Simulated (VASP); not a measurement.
**Which magnetic order does CrSiTe3 take?**

Aim: compare collinear orders of CrSiTe3. The start is a computed cell from the Materials Project.

Calculated with VASP 6.6.1; PBE, DFT+U (Cr d 3.5 eV), spin-polarised, from parallel moments; plane waves and PAW (Cr_pv, Si, Te), in the first sound run; inputs show where later runs differ.

## (1) Set-up

The structure is trigonal, space group R-3 (No. 148). The conventional cell has a = 6.831 Å, b = 6.831 Å, c = 21.773 Å, α = 90.00°, β = 90.00°, γ = 120.00°. Cr has 6 Te at 2.79 to 2.80 Å nearest. Si has 1 Si at 2.27 Å and 3 Te at 2.53 Å nearest. Te has 1 Si at 2.53 Å and 2 Cr at 2.79 to 2.80 Å nearest. Farther neighbours and most contacts between anions are not listed.

Structure file:

```
Cr Si Te
1.0
     3.41526    1.97180    7.25768
    -3.41526    1.97180    7.25768
     0.00000   -3.94360    7.25768
Cr Si Te
2 2 6
Direct
  0.66619 0.66619 0.66619
  0.33381 0.33381 0.33381
  0.05220 0.05220 0.05220
  0.94780 0.94780 0.94780
  0.72118 0.07765 0.43975
  0.43975 0.72118 0.07765
  0.07765 0.43975 0.72118
  0.92235 0.56025 0.27882
  0.56025 0.27882 0.92235
  0.27882 0.92235 0.56025
```

## (2) Magnetic order, 10 atoms, start order ferro

Each run starts from other signs of the moments at the same geometry and cutoff; gentle mixing helps it keep them. Any wave vector in a name is a fraction of the reciprocal vectors of the first cell as typed.

The input, INCAR:

```
SYSTEM = CrSiTe3
PREC = Normal
ENCUT = 350
EDIFF = 1E-06
NELM = 150
ISMEAR = -1
SIGMA = 0.05
LREAL = .FALSE.
ALGO = Normal
GGA = PE
NBANDS = 44
ISPIN = 2
MAGMOM = 3 3 0 0 0 0 0 0 0 0
LDAU = .TRUE.
LDAUTYPE = 2
LDAUL = 2 -1 -1
LDAUU = 3.5 0 0
LDAUJ = 0 0 0
LDAUPRINT = 1
LASPH = .TRUE.
LMAXMIX = 4
LORBIT = 11
LWAVE = .FALSE.
LCHARG = .TRUE.
KPAR = 4
AMIX = 0.2
BMIX = 1E-04
AMIX_MAG = 0.8
BMIX_MAG = 1E-04
```

The input, POSCAR:

```
CrSiTe3
1.0
    3.4152614328      1.9718021076      7.2576780084
   -3.4152614328      1.9718021076      7.2576780084
    0.0000000000     -3.9436042152      7.2576780084
Cr Si Te
2 2 6
Direct
    0.6661873000      0.6661873000      0.6661873000
    0.3338127000      0.3338127000      0.3338127000
    0.0522024200      0.0522024200      0.0522024200
    0.9477975800      0.9477975800      0.9477975800
    0.7211835100      0.0776504400      0.4397477900
    0.4397477900      0.7211835100      0.0776504400
    0.0776504400      0.4397477900      0.7211835100
    0.9223495600      0.5602522100      0.2788164900
    0.5602522100      0.2788164900      0.9223495600
    0.2788164900      0.9223495600      0.5602522100
```

The input, KPOINTS:

```
Automatic mesh
0
Gamma
6 6 6
0 0 0
```

PAW data sets: Cr_pv, Si and Te (PBE family, release 64).

Command:

```console
$ mpirun -np 4 vasp_std
```

Log:

```text
[banner, memory and clock lines left out]
running    4 mpi-ranks, on    1 nodes
 distrk:  each k-point on    1 cores,    4 groups
 distr:  one band on    1 cores,    1 groups

 POSCAR found type information on POSCAR CrSiTe
 POSCAR found :  3 types and      10 ions
 LDA part: xc-table for (Slater+PW92), standard interpolation
 POSCAR, INCAR and KPOINTS ok, starting setup
 FFT: planning ... GRIDC
 FFT: planning ... GRID_SOFT
 FFT: planning ... GRID
 WAVECAR not read
 entering main loop
       N       E                     dE             d eps       ncg     rms          rms(c)
DAV:   1     0.364168010784E+03    0.36417E+03   -0.24846E+04  8304   0.974E+02
DAV:   2    -0.151337383362E+02   -0.37930E+03   -0.36612E+03  8328   0.246E+02
DAV:   3    -0.452274467232E+02   -0.30094E+02   -0.29570E+02  9016   0.667E+01
DAV:   4    -0.462148119798E+02   -0.98737E+00   -0.98185E+00  9680   0.120E+01
DAV:   5    -0.462440099108E+02   -0.29198E-01   -0.29170E-01 10228   0.200E+00    0.204E+01
DAV:   6    -0.466447507960E+02   -0.40074E+00   -0.24857E+01  9464   0.280E+01    0.175E+01
DAV:   7    -0.462187226271E+02    0.42603E+00   -0.58254E+00  9204   0.164E+01    0.103E+01
DAV:   8    -0.463998151223E+02   -0.18109E+00   -0.92247E-01  9072   0.552E+00    0.686E+00
DAV:   9    -0.464094535326E+02   -0.96384E-02   -0.31014E-01  8692   0.248E+00    0.379E+00
DAV:  10    -0.464575333646E+02   -0.48080E-01   -0.13127E-01  8472   0.289E+00    0.154E+00
DAV:  11    -0.464637067913E+02   -0.61734E-02   -0.21121E-02  8668   0.807E-01    0.777E-01
DAV:  12    -0.464638935482E+02   -0.18676E-03   -0.51123E-03  9284   0.457E-01    0.490E-01
DAV:  13    -0.464643094658E+02   -0.41592E-03   -0.19104E-03  8608   0.229E-01    0.239E-01
DAV:  14    -0.464643113082E+02   -0.18424E-05   -0.27912E-04  8104   0.878E-02    0.919E-02
DAV:  15    -0.464643191706E+02   -0.78624E-05   -0.96611E-05  9432   0.712E-02    0.536E-02
DAV:  16    -0.464643240003E+02   -0.48297E-05   -0.22027E-05  8580   0.225E-02    0.209E-02
DAV:  17    -0.464643216810E+02    0.23193E-05   -0.38975E-06  7276   0.101E-02    0.182E-02
DAV:  18    -0.464643212138E+02    0.46723E-06   -0.26553E-06  6944   0.111E-02
   1 F= -.46464321E+02 E0= -.46464070E+02  d E =-.502082E-03  mag=     6.0002
```

Run time: 2 min. Hardware: 4 MPI ranks of Intel Xeon Platinum 8488C (Sapphire Rapids), shared host; peak memory 2.3 GiB.

The logs omit lines about the potential files and the build; timing stands in the text.

From OUTCAR (step 2):

```text
ion  position               nearest neighbor table
   1  0.666  0.666  0.666-   7 2.79   5 2.79   6 2.79  10 2.80   8 2.80   9 2.80
   2  0.334  0.334  0.334-   8 2.79  10 2.79   9 2.79   5 2.80   7 2.80   6 2.80
   3  0.052  0.052  0.052-   4 2.27   6 2.53   7 2.53   5 2.53
   4  0.948  0.948  0.948-   3 2.27   9 2.53   8 2.53  10 2.53
   5  0.721  0.078  0.440-   3 2.53   1 2.79   2 2.80
   6  0.440  0.721  0.078-   3 2.53   1 2.79   2 2.80
   7  0.078  0.440  0.721-   3 2.53   1 2.79   2 2.80
   8  0.922  0.560  0.279-   4 2.53   2 2.79   1 2.80
   9  0.560  0.279  0.922-   4 2.53   2 2.79   1 2.80
  10  0.279  0.922  0.560-   4 2.53   2 2.79   1 2.80

  LATTYP: Found a trigonal (rhomboedric) cell.
 ALAT       =     8.2598973528
 COS(alpha) =     0.6580767737

 Subroutine GETGRP returns: Found  6 space group operations
 (whereof  6 operations were pure point group operations)

The static configuration has the point symmetry S_6 .

 Found     40 irreducible k-points:

   k-points           NKPTS =     40   k-points in BZ     NKDIM =     40   number of bands    NBANDS=     44

   dimension x,y,z NGX =    40 NGY =   40 NGZ =   40
   dimension x,y,z NGXF=    80 NGYF=   80 NGZF=   80

   ENCUT  =  350.0 eV  25.72 Ry    5.07 a.u.  12.60 12.60 12.60*2*pi/ulx,y,z

   NELECT =      68.0000    total number of electrons

 k-points in reciprocal lattice and weights: Automatic mesh
   0.00000000  0.00000000  0.00000000       0.005
   0.16666667  0.00000000  0.00000000       0.028
   0.33333333 -0.00000000  0.00000000       0.028
   0.50000000  0.00000000  0.00000000       0.014
   0.16666667  0.16666667  0.00000000       0.028
   0.33333333  0.16666667  0.00000000       0.028
  -0.33333333 -0.00000000 -0.16666667       0.028
   0.50000000  0.16666667  0.00000000       0.028
   0.50000000  0.00000000 -0.16666667       0.028
[...]
-0.33333333  0.50000000  0.33333333       0.028
   0.50000000  0.50000000  0.50000000       0.005

atom =   1  type =  1  l = 2

 onsite density matrix

spin component  1

  0.7865  0.1710 -0.0000  0.0019 -0.0000
  0.1710  0.6283  0.0000 -0.0000  0.0019
 -0.0000  0.0000  0.9053 -0.0000  0.0000
  0.0019 -0.0000 -0.0000  0.6283 -0.1710
 -0.0000  0.0019  0.0000 -0.1710  0.7865

spin component  2

  0.0526 -0.0565  0.0000 -0.0005 -0.0000
 -0.0565  0.1022 -0.0000  0.0000 -0.0005
  0.0000 -0.0000  0.0207  0.0000  0.0000
 -0.0005  0.0000  0.0000  0.1022  0.0565
 -0.0000 -0.0005  0.0000  0.0565  0.0526

 occupancies and eigenvectors

  o =  0.0158  v =  0.0000  0.0000  0.0000  0.0000  0.0000 -0.0069  0.0002 -0.0000 -0.5468  0.8372      0.0000  0.0000  0.0000  0.0000  0.0000  0.0000  0.0000  0.0000  0.0000  0.0000
  o =  0.0158  v =  0.0000  0.0000  0.0000  0.0000  0.0000  0.8372  0.5468 -0.0000  0.0002  0.0069      0.0000  0.0000  0.0000  0.0000  0.0000  0.0000  0.0000  0.0000  0.0000  0.0000
  o =  0.0207  v =  0.0000  0.0000  0.0000  0.0000  0.0000  0.0000  0.0000  1.0000 -0.0000  0.0000      0.0000  0.0000  0.0000  0.0000  0.0000  0.0000  0.0000  0.0000  0.0000  0.0000
  o =  0.1391  v =  0.0000  0.0000  0.0000  0.0000  0.0000  0.0048 -0.0000 -0.0000 -0.8372 -0.5468      0.0000  0.0000  0.0000  0.0000  0.0000  0.0000  0.0000  0.0000  0.0000  0.0000
  o =  0.1391  v =  0.0000  0.0000  0.0000  0.0000  0.0000 -0.5468  0.8372 -0.0000 -0.0000 -0.0048      0.0000  0.0000  0.0000  0.0000  0.0000  0.0000  0.0000  0.0000  0.0000  0.0000
  o =  0.5190  v = -0.0060 -0.0000 -0.0000  0.8425  0.5386  0.0000  0.0000  0.0000  0.0000  0.0000      0.0000  0.0000  0.0000  0.0000  0.0000  0.0000  0.0000  0.0000  0.0000  0.0000
  o =  0.5190  v = -0.5386  0.8425  0.0000  0.0000 -0.0060  0.0000  0.0000  0.0000  0.0000  0.0000      0.0000  0.0000  0.0000  0.0000  0.0000  0.0000  0.0000  0.0000  0.0000  0.0000
  o =  0.8959  v = -0.0093 -0.0000 -0.0000 -0.5386  0.8425  0.0000  0.0000  0.0000  0.0000  0.0000      0.0000  0.0000  0.0000  0.0000  0.0000  0.0000  0.0000  0.0000  0.0000  0.0000
  o =  0.8959  v =  0.8425  0.5386 -0.0000 -0.0000  0.0093  0.0000  0.0000  0.0000  0.0000  0.0000      0.0000  0.0000  0.0000  0.0000  0.0000  0.0000  0.0000  0.0000  0.0000  0.0000
  o =  0.9053  v = -0.0000  0.0000  1.0000 -0.0000  0.0000  0.0000  0.0000  0.0000  0.0000  0.0000      0.0000  0.0000  0.0000  0.0000  0.0000  0.0000  0.0000  0.0000  0.0000  0.0000

atom =   2  type =  1  l = 2

 onsite density matrix

spin component  1

spin component  2

  0.0526 -0.0565 -0.0000 -0.0005 -0.0000
 -0.0565  0.1022 -0.0000  0.0000 -0.0005
 -0.0000 -0.0000  0.0207  0.0000  0.0000
 -0.0005  0.0000  0.0000  0.1022  0.0565
 -0.0000 -0.0005  0.0000  0.0565  0.0526

 occupancies and eigenvectors

  o =  0.0158  v =  0.0000  0.0000  0.0000  0.0000  0.0000 -0.0070  0.0002 -0.0000 -0.5468  0.8372      0.0000  0.0000  0.0000  0.0000  0.0000  0.0000  0.0000  0.0000  0.0000  0.0000
  o =  0.0158  v =  0.0000  0.0000  0.0000  0.0000  0.0000 -0.8372 -0.5468  0.0000 -0.0002 -0.0070      0.0000  0.0000  0.0000  0.0000  0.0000  0.0000  0.0000  0.0000  0.0000  0.0000
  o =  0.0207  v =  0.0000  0.0000  0.0000  0.0000  0.0000  0.0000 -0.0000 -1.0000  0.0000 -0.0000      0.0000  0.0000  0.0000  0.0000  0.0000  0.0000  0.0000  0.0000  0.0000  0.0000
  o =  0.1391  v =  0.0000  0.0000  0.0000  0.0000  0.0000  0.0048 -0.0000 -0.0000 -0.8372 -0.5468      0.0000  0.0000  0.0000  0.0000  0.0000  0.0000  0.0000  0.0000  0.0000  0.0000
  o =  0.1391  v =  0.0000  0.0000  0.0000  0.0000  0.0000 -0.5468  0.8372 -0.0000 -0.0000 -0.0048      0.0000  0.0000  0.0000  0.0000  0.0000  0.0000  0.0000  0.0000  0.0000  0.0000
  o =  0.5190  v = -0.0060 -0.0000 -0.0000  0.8425  0.5386  0.0000  0.0000  0.0000  0.0000  0.0000      0.0000  0.0000  0.0000  0.0000  0.0000  0.0000  0.0000  0.0000  0.0000  0.0000
  o =  0.5190  v = -0.5386  0.8425  0.0000  0.0000 -0.0060  0.0000  0.0000  0.0000  0.0000  0.0000      0.0000  0.0000  0.0000  0.0000  0.0000  0.0000  0.0000  0.0000  0.0000  0.0000
  o =  0.8959  v =  0.0093 -0.0000  0.0000  0.5386 -0.8425  0.0000  0.0000  0.0000  0.0000  0.0000      0.0000  0.0000  0.0000  0.0000  0.0000  0.0000  0.0000  0.0000  0.0000  0.0000
  o =  0.8959  v =  0.8425  0.5386 -0.0000  0.0000  0.0093  0.0000  0.0000  0.0000  0.0000  0.0000      0.0000  0.0000  0.0000  0.0000  0.0000  0.0000  0.0000  0.0000  0.0000  0.0000
  o =  0.9053  v = -0.0000 -0.0000 -1.0000  0.0000 -0.0000  0.0000  0.0000  0.0000  0.0000  0.0000      0.0000  0.0000  0.0000  0.0000  0.0000  0.0000  0.0000  0.0000  0.0000  0.0000

 average (electrostatic) potential at core
       1 -71.1197       2 -71.1197       3 -84.6028       4 -84.6028       5 -88.9880
       6 -88.9880       7 -88.9880       8 -88.9880       9 -88.9880      10 -88.9880

 E-fermi :   5.2607

 spin component 1
 k-point     1 :       0.0000    0.0000    0.0000
  band No.  band energies     occupation
    ...
     33       3.8093      1.00000
     34       3.8093      1.00000
     35       4.6706      0.99999
     36       5.0476      0.98610
     37       5.0476      0.98610
     38       5.9944      0.00000
     39       5.9944      0.00000
     40       6.6445      0.00000
     41       6.6445      0.00000
     42       7.4554      0.00000
    ...

 k-point     2 :       0.1667    0.0000    0.0000
  band No.  band energies     occupation
    ...
     33       3.6847      1.00000
     34       3.8236      1.00000
     35       4.3274      1.00000
     36       4.6752      0.99999
     37       4.8213      0.99985
     38       6.0310      0.00000
     39       6.0469      0.00000
     40       6.2069      0.00000
     41       6.5382      0.00000
     42       7.7991      0.00000
    ...

 k-point     3 :       0.3333   -0.0000    0.0000
  band No.  band energies     occupation
    ...
     33       3.5600      1.00000
     34       3.7440      1.00000
     35       3.9665      1.00000
     36       4.1969      1.00000
     37       4.6539      0.99999
     38       5.8115      0.00002
     39       6.0560      0.00000
     40       6.2306      0.00000
     41       6.3585      0.00000
     42       7.6735      0.00000
    ...

 k-point     4 :       0.5000    0.0000    0.0000
  band No.  band energies     occupation
    ...
     33       3.7141      1.00000
     34       3.7206      1.00000
     35       3.9106      1.00000
     36       3.9123      1.00000
     37       4.6106      1.00000
     38       5.6600      0.00034
     39       6.1685      0.00000
     40       6.1803      0.00000
     41       6.3746      0.00000
     42       7.4023      0.00000
    ...

 k-point     5 :       0.1667    0.1667    0.0000
  band No.  band energies     occupation
    ...
     33       3.7441      1.00000
     34       3.8037      1.00000
     35       4.3125      1.00000
     36       4.6257      1.00000
     37       4.8136      0.99987
     38       5.9056      0.00000
     39       6.1157      0.00000
     40       6.2390      0.00000
     41       6.5053      0.00000
     42       7.8079      0.00000
    ...

 k-point     6 :       0.3333    0.1667    0.0000
  band No.  band energies     occupation
    ...
     33       3.5579      1.00000
     34       3.7189      1.00000
     35       3.8255      1.00000
     36       4.4663      1.00000
     37       4.5437      1.00000
     38       5.7636      0.00004
     39       6.0710      0.00000
     40       6.2027      0.00000
     41       6.5331      0.00000
     42       7.5535      0.00000
    ...

  Total        3.2124702      3.2124702      3.4655307      0.0000001      0.0000000     -0.0000000
  in kB       17.5514686     17.5514686     18.9340753      0.0000005      0.0000000     -0.0000000
  external PRESSURE =      18.0123375 kB  Pullay stress =       0.0000000 kB

  energy-cutoff  :      350.00
  volume of cell :      293.25
      direct lattice vectors                 reciprocal lattice vectors
     3.415261433  1.971802108  7.257678008     0.146401677  0.084525047  0.045928372
    -3.415261433  1.971802108  7.257678008    -0.146401677  0.084525047  0.045928372
     0.000000000 -3.943604215  7.257678008     0.000000000 -0.169050095  0.045928372

 POSITION                                       TOTAL-FORCE (eV/Angst)
 -----------------------------------------------------------------------------------
      0.00000      0.00000     14.50492         0.000000      0.000000     -0.011482
      0.00000      0.00000      7.26812         0.000000      0.000000      0.011482
      0.00000      0.00000      1.13661         0.000000      0.000000      0.013476
      0.00000      0.00000     20.63643         0.000000      0.000000     -0.013476
      2.19783     -0.15905      8.98923        -0.027087     -0.025886      0.270465
     -0.96118      1.98290      8.98923         0.035962     -0.010515      0.270465
     -1.23666     -1.82386      8.98923        -0.008875      0.036401      0.270465
      1.23666      1.82386     12.78381         0.008875     -0.036401     -0.270465
      0.96118     -1.98290     12.78381        -0.035962      0.010515     -0.270465
     -2.19783      0.15905     12.78381         0.027087      0.025886     -0.270465
 -----------------------------------------------------------------------------------
    total drift:                               -0.000000     -0.000000      0.000000

  FREE ENERGIE OF THE ION-ELECTRON SYSTEM (eV)
  ---------------------------------------------------
  free  energy   TOTEN  =       -46.4643212138 eV

  energy  without entropy=      -46.4638191321  energy(sigma->0) =      -46.46407017

 total charge
# of ion       s       p       d       tot
------------------------------------------
    1        0.254   6.212   4.044  10.510
    2        0.254   6.212   4.044  10.510
    3        0.774   0.860   0.000   1.634
    4        0.774   0.860   0.000   1.634
    5        1.381   2.001   0.035   3.416
    6        1.381   2.001   0.035   3.416
    7        1.381   2.001   0.035   3.416
    8        1.381   2.001   0.035   3.416
    9        1.381   2.001   0.035   3.416
   10        1.381   2.001   0.035   3.416
--------------------------------------------------
tot         10.340  26.147   8.298  44.785

 magnetization (x)
# of ion       s       p       d       tot
------------------------------------------
    1        0.047   0.041   3.394   3.482
    2        0.047   0.041   3.394   3.482
    3        0.001   0.018   0.000   0.018
    4        0.001   0.018   0.000   0.018
    5       -0.004  -0.154   0.003  -0.155
    6       -0.004  -0.154   0.003  -0.155
    7       -0.004  -0.154   0.003  -0.155
    8       -0.004  -0.154   0.003  -0.155
    9       -0.004  -0.154   0.003  -0.155
   10       -0.004  -0.154   0.003  -0.155
--------------------------------------------------
tot          0.069  -0.805   6.808   6.072

[... 6 further parts left out ...]
```

The magnetic state follows from one typed start and may not be the lowest. The gap is read on the k-mesh alone, so it is an upper bound where the band edges lie off the mesh.

Numbers from this step:

```yaml
electronic_cycles: 18
electrons: 68
free_energy_toten: -46.46 eV
energy_at_zero_smearing: -46.46 eV
fermi_energy: 5.261 eV
moment_of_the_cell_from_the_last_line_of_the_log: 6.000 μB
metallic: no
gap_on_the_k_mesh: 0.4414 eV
least_direct_gap_on_the_k_mesh: 0.7021 eV
```

Spin moment in the PAW sphere by atom:

| atom | spin moment in the PAW sphere (μB) |
| --- | --- |
| Cr1 | 3.48 |
| Cr2 | 3.48 |
| Si3 | 0.02 |
| Si4 | 0.02 |
| Te5 | -0.15 |
| Te6 | -0.15 |
| Te7 | -0.15 |
| Te8 | -0.15 |
| Te9 | -0.15 |
| Te10 | -0.15 |

Force by atom:

```
atom  x (eV/Å)  y (eV/Å)  z (eV/Å)   size
 Cr1     0.000     0.000    -0.011  0.011
 Cr2     0.000     0.000     0.011  0.011
 Si3     0.000     0.000     0.013  0.013
 Si4     0.000     0.000    -0.013  0.013
 Te5    -0.027    -0.026     0.270  0.273
 Te6     0.036    -0.011     0.270  0.273
 Te7    -0.009     0.036     0.270  0.273
 Te8     0.009    -0.036    -0.270  0.273
 Te9    -0.036     0.011    -0.270  0.273
Te10     0.027     0.026    -0.270  0.273
```

Spin density in the ac plane of the conventional cell at fractional y = 0.000, with atoms of Cr and Si and Te within 0.2 Å of it.

Ten even steps from '_' (0.0 e/Å³) to '@' (2.5 e/Å³), each cell a mean:
```
______________________________________
______________________________________
______________________________________
______________________________________
______________________________________
______________________________________
______________________________________
@@==..____________________________::##
##::______________________________::++
______________________________________
______________________________________
______________________________________
______________________________________
______________________________________
______________________________________
@@++..____________________________::##
**::______________________________::++
______________________________________
______________________________________
______________________________________
______________________________________
______________________________________
______________________________________
______________________________________
```
Columns run along a (6.8 Å), rows up along c (21.8 Å), edges of the conventional cell, whose origin can differ from the input's. Atoms in or near the plane, at fractional coordinates: Cr at (0.00, 0.33), Cr at (0.00, 0.67), Si at (0.00, 0.95), Si at (0.00, 0.05), Te at (0.31, 0.25), Te at (0.34, 0.59), Te at (0.36, 0.92), Te at (0.64, 0.08), Te at (0.66, 0.41), Te at (0.69, 0.75).

[end of part 1 of 3]

[Lines on the potential files, build, host, timing and source positions are cut from VASP's logs without a mark.]

[Logs are printed without paths, hosts, clocks, repeated set-up lines and the standing remarks that a program may print on its own settings, such as how far it seeks lower states.]

[Hosts, paths, dates, database ids (printed as entryN), source tags and the programs' standing remarks are cut or masked in the printed files.]

[Runs that stopped without an error message from VASP are left out.]

[In band tables of VASP the shares of atoms and orbitals are scaled to a sum of 1 inside the atoms' spheres.]
